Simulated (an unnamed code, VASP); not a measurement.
# PRu (Pnma): VASP beside the unnamed code, part 2 of 2

One calculation is typed for both programs; each brings its own data sets. How far apart do they land? The cell is taken from a series of runs on this material, whose earlier steps may have relaxed, scaled, displaced or heated it; both programs get it as it stands.

VASP 6.6.1 and the unnamed code.

So far: Set-up; the unnamed code: relaxation of cell and atoms, PBE.

## (3) VASP: relaxation of cell and atoms, PBE

Level of this step: PBE, zero-moment start; plane waves and PAW (P, Ru_pv) (VASP).

The same cell, functional, mesh and smearing now go to VASP, with its own data sets.

Lines of VASP's logs that name or quote its potential files are left out.

INCAR

```
SYSTEM = PRu
PREC = Accurate
ENCUT = 500
EDIFF = 1E-07
NELM = 200
ISMEAR = -1
SIGMA = 0.05
LREAL = .FALSE.
ALGO = Normal
GGA = PE
NBANDS = 51
ISPIN = 2
MAGMOM = -0 -0 -0 -0 0 0 0 0
LASPH = .TRUE.
LMAXMIX = 4
LORBIT = 11
LWAVE = .FALSE.
LCHARG = .FALSE.
ISIF = 3
IBRION = 2
NSW = 80
EDIFFG = -0.005
GGA_COMPAT = .FALSE.
NELMIN = 4
KPAR = 2
```

POSCAR

```
PRu
1.0
    5.5333870000      0.0000000000      0.0000000000
    0.0000000000      3.1849340000      0.0000000000
    0.0000000000      0.0000000000      6.1312630000
P Ru
4 4
Direct
    0.6897115636      0.2500001570      0.0658552732
    0.3102884364      0.7500001570      0.9341447268
    0.1897116540      0.2500001570      0.4341446452
    0.8102883460      0.7500001570      0.5658551917
    0.4860592617      0.2500001570      0.7071238014
    0.5139407383      0.7500001570      0.2928760355
    0.9860591714      0.2500001570      0.7928761170
    0.0139408286      0.7500001570      0.2071238830
```

KPOINTS

```
Automatic mesh
0
Gamma
7 12 7
0 0 0
```

The projector-augmented-wave data sets are P and Ru_pv (PBE family, release 64).

Command:

```console
$ mpirun -np 2 vasp_std
```

Numbers of over 12 decimals in the logs are rounded to 6 here.

The log of the run:

```text
[banner, memory and clock lines left out]
running    2 mpi-ranks, on    1 nodes
 distrk:  each k-point on    1 cores,    2 groups
 distr:  one band on    1 cores,    1 groups

 POSCAR found type information on POSCAR P Ru
 POSCAR found :  2 types and       8 ions
 LDA part: xc-table for (Slater+PW92), standard interpolation
 POSCAR, INCAR and KPOINTS ok, starting setup
 FFT: planning ... GRIDC
 FFT: planning ... GRID_SOFT
 FFT: planning ... GRID
 WAVECAR not read
 entering main loop
       N       E                     dE             d eps       ncg     rms          rms(c)
DAV:   1     0.776158858247E+03    0.77616E+03   -0.41902E+04 23424   0.148E+03
DAV:   2    -0.285373455078E+02   -0.80470E+03   -0.77571E+03 24169   0.446E+02
DAV:   3    -0.645248310250E+02   -0.35987E+02   -0.34901E+02 27109   0.911E+01
DAV:   4    -0.652728609643E+02   -0.74803E+00   -0.74481E+00 26152   0.122E+01
DAV:   5    -0.652904440328E+02   -0.17583E-01   -0.17577E-01 30877   0.177E+00    0.352E+01
DAV:   6    -0.634723537749E+02    0.18181E+01   -0.12600E+01 25509   0.212E+01    0.108E+01
DAV:   7    -0.631174085321E+02    0.35495E+00   -0.25438E+00 25277   0.101E+01    0.992E+00
DAV:   8    -0.629899691356E+02    0.12744E+00   -0.40277E-01 25337   0.376E+00    0.979E-01
DAV:   9    -0.629874936165E+02    0.24755E-02   -0.19469E-02 26292   0.641E-01    0.564E-01
DAV:  10    -0.629875681079E+02   -0.74491E-04   -0.32069E-03 26009   0.321E-01    0.122E-01
DAV:  11    -0.629874019119E+02    0.16620E-03   -0.65781E-04 26129   0.152E-01    0.473E-02
DAV:  12    -0.629874049803E+02   -0.30683E-05   -0.39616E-05 25941   0.286E-02    0.306E-02
DAV:  13    -0.629873976164E+02    0.73638E-05   -0.17742E-05 26319   0.248E-02    0.900E-03
DAV:  14    -0.629873971070E+02    0.50948E-06   -0.11558E-06 25466   0.504E-03    0.390E-03
DAV:  15    -0.629873968909E+02    0.21611E-06   -0.14430E-07 13554   0.205E-03    0.177E-03
DAV:  16    -0.629873968689E+02    0.21915E-07   -0.63159E-08 13277   0.974E-04
   1 F= -.62987397E+02 E0= -.62966713E+02  d E =-.629874E+02  mag=     0.0000
[... from here on, the cycles between the ionic steps are left out ...]
   2 F= -.62958471E+02 E0= -.62937877E+02  d E =0.289259E-01  mag=    -0.0000
   3 F= -.63002561E+02 E0= -.62981875E+02  d E =-.151637E-01  mag=    -0.0000
   8 F= -.63012462E+02 E0= -.62993673E+02  d E =-.379631E-03  mag=     0.0000
   9 F= -.63012506E+02 E0= -.62993725E+02  d E =-.423558E-03  mag=     0.0000
  10 F= -.63012699E+02 E0= -.62993834E+02  d E =-.193464E-03  mag=     0.0000
  11 F= -.63012702E+02 E0= -.62993827E+02  d E =-.196117E-03  mag=     0.0000
  12 F= -.63012817E+02 E0= -.62993884E+02  d E =-.115174E-03  mag=     0.0000
  13 F= -.63012978E+02 E0= -.62993871E+02  d E =-.275611E-03  mag=     0.0000
  14 F= -.63012979E+02 E0= -.62993855E+02  d E =-.276565E-03  mag=     0.0000
  15 F= -.63012989E+02 E0= -.62993853E+02  d E =-.103264E-04  mag=     0.0000
 trial-energy change:   -0.000010  1 .order   -0.000010   -0.000012   -0.000008
 step:   1.0571(harm=  1.0571)  dis= 0.00063  next Energy=   -63.012996 (dE=-0.169E-04)
 bond charge predicted
       N       E                     dE             d eps       ncg     rms          rms(c)
DAV:   1    -0.630130041348E+02   -0.15174E-04   -0.57817E-03 26202   0.726E-01    0.508E-02
DAV:   2    -0.630130035416E+02    0.59321E-06   -0.46677E-04 24175   0.143E-01    0.213E-02
DAV:   3    -0.630129975075E+02    0.60341E-05   -0.18536E-05 25528   0.260E-02    0.108E-02
DAV:   4    -0.630129958353E+02    0.16722E-05   -0.79821E-06 27849   0.136E-02    0.341E-03
DAV:   5    -0.630129961316E+02   -0.29627E-06   -0.50900E-07 23070   0.382E-03    0.262E-03
DAV:   6    -0.630129964312E+02   -0.29967E-06   -0.40453E-08 12708   0.113E-03    0.881E-04
DAV:   7    -0.630129965504E+02   -0.11921E-06   -0.17236E-08 12336   0.579E-04    0.243E-04
DAV:   8    -0.630129965517E+02   -0.12424E-08   -0.60876E-09 12105   0.379E-04
  16 F= -.63012997E+02 E0= -.62993840E+02  d E =-.178809E-04  mag=    -0.0000
 curvature:  -0.98 expect dE=-0.797E-05 dE for cont linesearch -0.344E-08
 trial: gam= 0.23837 g(F)=  0.388E-05 g(S)=  0.423E-05 ort = 0.455E-06 (trialstep = 0.519E+00)
 search vector abs. value=  0.117E-04
 reached required accuracy - stopping structural energy minimisation
```

Parts of OUTCAR (step 3):

```text
ion  position               nearest neighbor table
   1  0.690  0.250  0.066-   6 2.33   6 2.33   7 2.34   5 2.47   8 2.55   8 2.55   2 2.76   2 2.76

  LATTYP: Found a simple orthorhombic cell.
 ALAT       =     3.1849340000
 B/A-ratio  =     1.7373631604
 C/A-ratio  =     1.9250832199

 Subroutine GETGRP returns: Found  8 space group operations
 (whereof  2 operations were pure point group operations)

The static configuration has the point symmetry S_2 .
 The point group associated with its full space group is D_2h.

 Found    112 irreducible k-points:

   k-points           NKPTS =    112   k-points in BZ     NKDIM =    112   number of bands    NBANDS=     51

   dimension x,y,z NGX =    40 NGY =   24 NGZ =   48
   dimension x,y,z NGXF=    80 NGYF=   48 NGZF=   96

   ENCUT  =  500.0 eV  36.75 Ry    6.06 a.u.  10.09  5.81 11.18*2*pi/ulx,y,z

   NELECT =      76.0000    total number of electrons

 k-points in reciprocal lattice and weights: Automatic mesh
   0.00000000  0.00000000  0.00000000       0.002
   0.14285714  0.00000000  0.00000000       0.003
   0.28571429  0.00000000  0.00000000       0.003
   0.42857143  0.00000000  0.00000000       0.003
   0.00000000  0.08333333  0.00000000       0.003
   0.14285714  0.08333333  0.00000000       0.007
   0.28571429  0.08333333  0.00000000       0.007
   0.42857143  0.08333333  0.00000000       0.007
   0.00000000  0.16666667  0.00000000       0.003
[...]
0.28571429  0.50000000  0.42857143       0.007
   0.42857143  0.50000000  0.42857143       0.007

 average (electrostatic) potential at core
       1 -77.9868       2 -77.9868       3 -77.9868       4 -77.9868       5 -68.0981
       6 -68.0982       7 -68.0981       8 -68.0981

 E-fermi :  11.8418

 spin component 1
 k-point     1 :       0.0000    0.0000    0.0000
  band No.  band energies     occupation
    ...
     35      10.6341      1.00000
     36      10.8020      1.00000
     37      11.1209      1.00000
     38      11.2948      0.99998
     39      11.3417      0.99995
     40      12.4857      0.00000
     41      13.1857      0.00000
     42      13.8560      0.00000
     43      14.0285      0.00000
     44      14.2291      0.00000
    ...

 k-point     2 :       0.1429    0.0000    0.0000
  band No.  band energies     occupation
    ...
     35      10.6273      1.00000
     36      10.6584      1.00000
     37      11.2603      0.99999
     38      11.3100      0.99998
     39      11.6780      0.96357
     40      12.4577      0.00000
     41      13.0273      0.00000
     42      13.9266      0.00000
     43      14.1711      0.00000
     44      14.2636      0.00000
    ...

 k-point     3 :       0.2857    0.0000    0.0000
  band No.  band energies     occupation
    ...
     34      10.1212      1.00000
     35      10.4809      1.00000
     36      10.7270      1.00000
     37      11.0990      1.00000
     38      11.2030      1.00000
     39      12.3725      0.00002
     40      12.5092      0.00000
     41      12.6317      0.00000
     42      14.0584      0.00000
     43      14.2779      0.00000
    ...

 k-point     4 :       0.4286    0.0000    0.0000
  band No.  band energies     occupation
    ...
     34      10.2042      1.00000
     35      10.4695      1.00000
     36      10.8284      1.00000
     37      10.8795      1.00000
     38      10.9512      1.00000
     39      12.2678      0.00020
     40      12.3150      0.00008
     41      13.4066      0.00000
     42      14.2063      0.00000
     43      14.2743      0.00000
    ...

 k-point     5 :       0.0000    0.0833    0.0000
  band No.  band energies     occupation
    ...
     35      10.5714      1.00000
     36      10.7256      1.00000
     37      11.1311      1.00000
     38      11.2214      1.00000
     39      11.3156      0.99997
     40      12.5594      0.00000
     41      13.4233      0.00000
     42      13.9112      0.00000
     43      13.9794      0.00000
     44      14.0441      0.00000
    ...

 k-point     6 :       0.1429    0.0833    0.0000
  band No.  band energies     occupation
    ...
     35      10.6167      1.00000
     36      10.6272      1.00000
     37      11.1839      1.00000
     38      11.3250      0.99997
     39      11.5551      0.99678
     40      12.5248      0.00000
     41      13.2781      0.00000
     42      14.0204      0.00000
     43      14.0835      0.00000
     44      14.0951      0.00000
    ...

  Total        0.0080868      0.0192184      0.0163314      0.0000000      0.0000000      0.0000000
  in kB        0.1192509      0.2834028      0.2408298      0.0000000      0.0000000      0.0000000
  external PRESSURE =       0.2144945 kB  Pullay stress =       0.0000000 kB

  energy-cutoff  :      500.00
  volume of cell :      108.65
      direct lattice vectors                 reciprocal lattice vectors
     5.549867761  0.000000000  0.000000000     0.180184473 -0.000000000  0.000000000
     0.000000000  3.159074130  0.000000000    -0.000000000  0.316548444  0.000000000
     0.000000000  0.000000000  6.197005283     0.000000000  0.000000000  0.161368267

 POSITION                                       TOTAL-FORCE (eV/Angst)
 -----------------------------------------------------------------------------------
      3.83235      0.78977      0.39768         0.003822      0.000000      0.001966
      1.71752      2.36931      5.79933        -0.003822     -0.000000     -0.001966
      1.05741      0.78977      2.70082         0.003822      0.000000     -0.001966
      4.49246      2.36931      3.49618        -0.003822     -0.000000      0.001966
      2.72605      0.78977      4.37718         0.000972      0.000000      0.000843
      2.82382      2.36931      1.81982        -0.000972      0.000000     -0.000843
      5.50098      0.78977      4.91833         0.000972      0.000000     -0.000843
      0.04889      2.36931      1.27868        -0.000972     -0.000000      0.000843
 -----------------------------------------------------------------------------------
    total drift:                               -0.000134     -0.001209      0.000461

  FREE ENERGIE OF THE ION-ELECTRON SYSTEM (eV)
  ---------------------------------------------------
  free  energy   TOTEN  =       -63.0129965517 eV

  energy  without entropy=      -62.9746828063  energy(sigma->0) =      -62.99383968

 reached required accuracy - stopping structural energy minimisation

 total charge
# of ion       s       p       d       tot
------------------------------------------
    1        1.015   1.395   0.000   2.410
    2        1.015   1.395   0.000   2.410
    3        1.015   1.395   0.000   2.410
    4        1.015   1.395   0.000   2.410
    5        0.318   6.300   6.194  12.812
    6        0.318   6.300   6.194  12.812
    7        0.318   6.300   6.194  12.812
    8        0.318   6.300   6.194  12.812
--------------------------------------------------
tot          5.331  30.780  24.778  60.889

 magnetization (x)
# of ion       s       p       d       tot
------------------------------------------
    1        0.000   0.000   0.000   0.000
    2        0.000   0.000   0.000   0.000
    3        0.000   0.000   0.000   0.000
    4        0.000   0.000   0.000   0.000
    5       -0.000  -0.000  -0.000  -0.000
    6       -0.000  -0.000  -0.000  -0.000
    7       -0.000  -0.000  -0.000  -0.000
    8       -0.000  -0.000  -0.000  -0.000
--------------------------------------------------
tot         -0.000  -0.000  -0.000  -0.000

[... 1 further part left out ...]
```

CONTCAR:

```
PRu
   1.00000000000000
     5.5498677609454203    0.0000000000000000    0.0000000000000000
     0.0000000000000000    3.1590741298664722    0.0000000000000000
     0.0000000000000000    0.0000000000000000    6.1970052825160273
  P               Ru
     4     4
Direct
     0.6905292580136684    0.2500001570000023    0.0641729633055904
     0.3094707419863315    0.7500001570000023    0.9358270366944097
     0.1905293484136689    0.2500001570000023    0.4358269550944099
     0.8094706515863312    0.7500001570000023    0.5641728818055924
     0.4911914252765999    0.2500001570000023    0.7063380761342603
     0.5088085747234004    0.7500001570000023    0.2936617607657421
     0.9911913349766011    0.2500001570000023    0.7936618422657401
     0.0088086650233987    0.7500001570000023    0.2063381577342600
```

## (4) Comparison

Known differences besides the potentials themselves: the data sets hold 84 valence electrons in the unnamed code (on its default PAW (the set named soft_2) files) and 76 in VASP; the cutoff is 420 eV in the unnamed code and 500 eV in VASP; the unnamed code adds a Pulay correction to the stress that steers its cell, VASP none. Total energies have different zeros and are not compared.

The two programs side by side:

| quantity | unnamed code | VASP | difference |
| --- | --- | --- | --- |
| volume (Å³) | 108.75 | 108.65 | +0.09 % |
| edge a after relaxation, in the typed setting (Å) | 5.551 | 5.550 | +0.02 % |
| edge b after relaxation, in the typed setting (Å) | 3.160 | 3.159 | +0.03 % |
| edge c after relaxation, in the typed setting (Å) | 6.199 | 6.197 | +0.04 % |

## (5) What came out

```
difference in volume (relaxation of cell and atoms, PBE) : 0.089 %
```

The difference in volume is 0.089 % (relaxation of cell and atoms, PBE), within the 1.2 % picked in this series as the mark of a large difference, as far as the stopping tolerances let one tell. The data sets hold unlike numbers of valence electrons (84 in the unnamed code and 76 in VASP), so part of the differences may come from the potentials. Such differences can come from data sets, numerical settings and the points named under the comparisons, not from the functional's error against experiment.

[Lines on the potential files, build, host, timing and source positions are cut from VASP's logs without a mark.]

[Logs are printed without paths, hosts, clocks, repeated set-up lines and the standing remarks that a program may print on its own settings, such as how far it seeks lower states.]

[Hosts, paths, dates, database ids (printed as entryN), source tags and the programs' standing remarks are cut or masked in the printed files.]

[VASP runs that did not converge can be left out without a line of their own.]
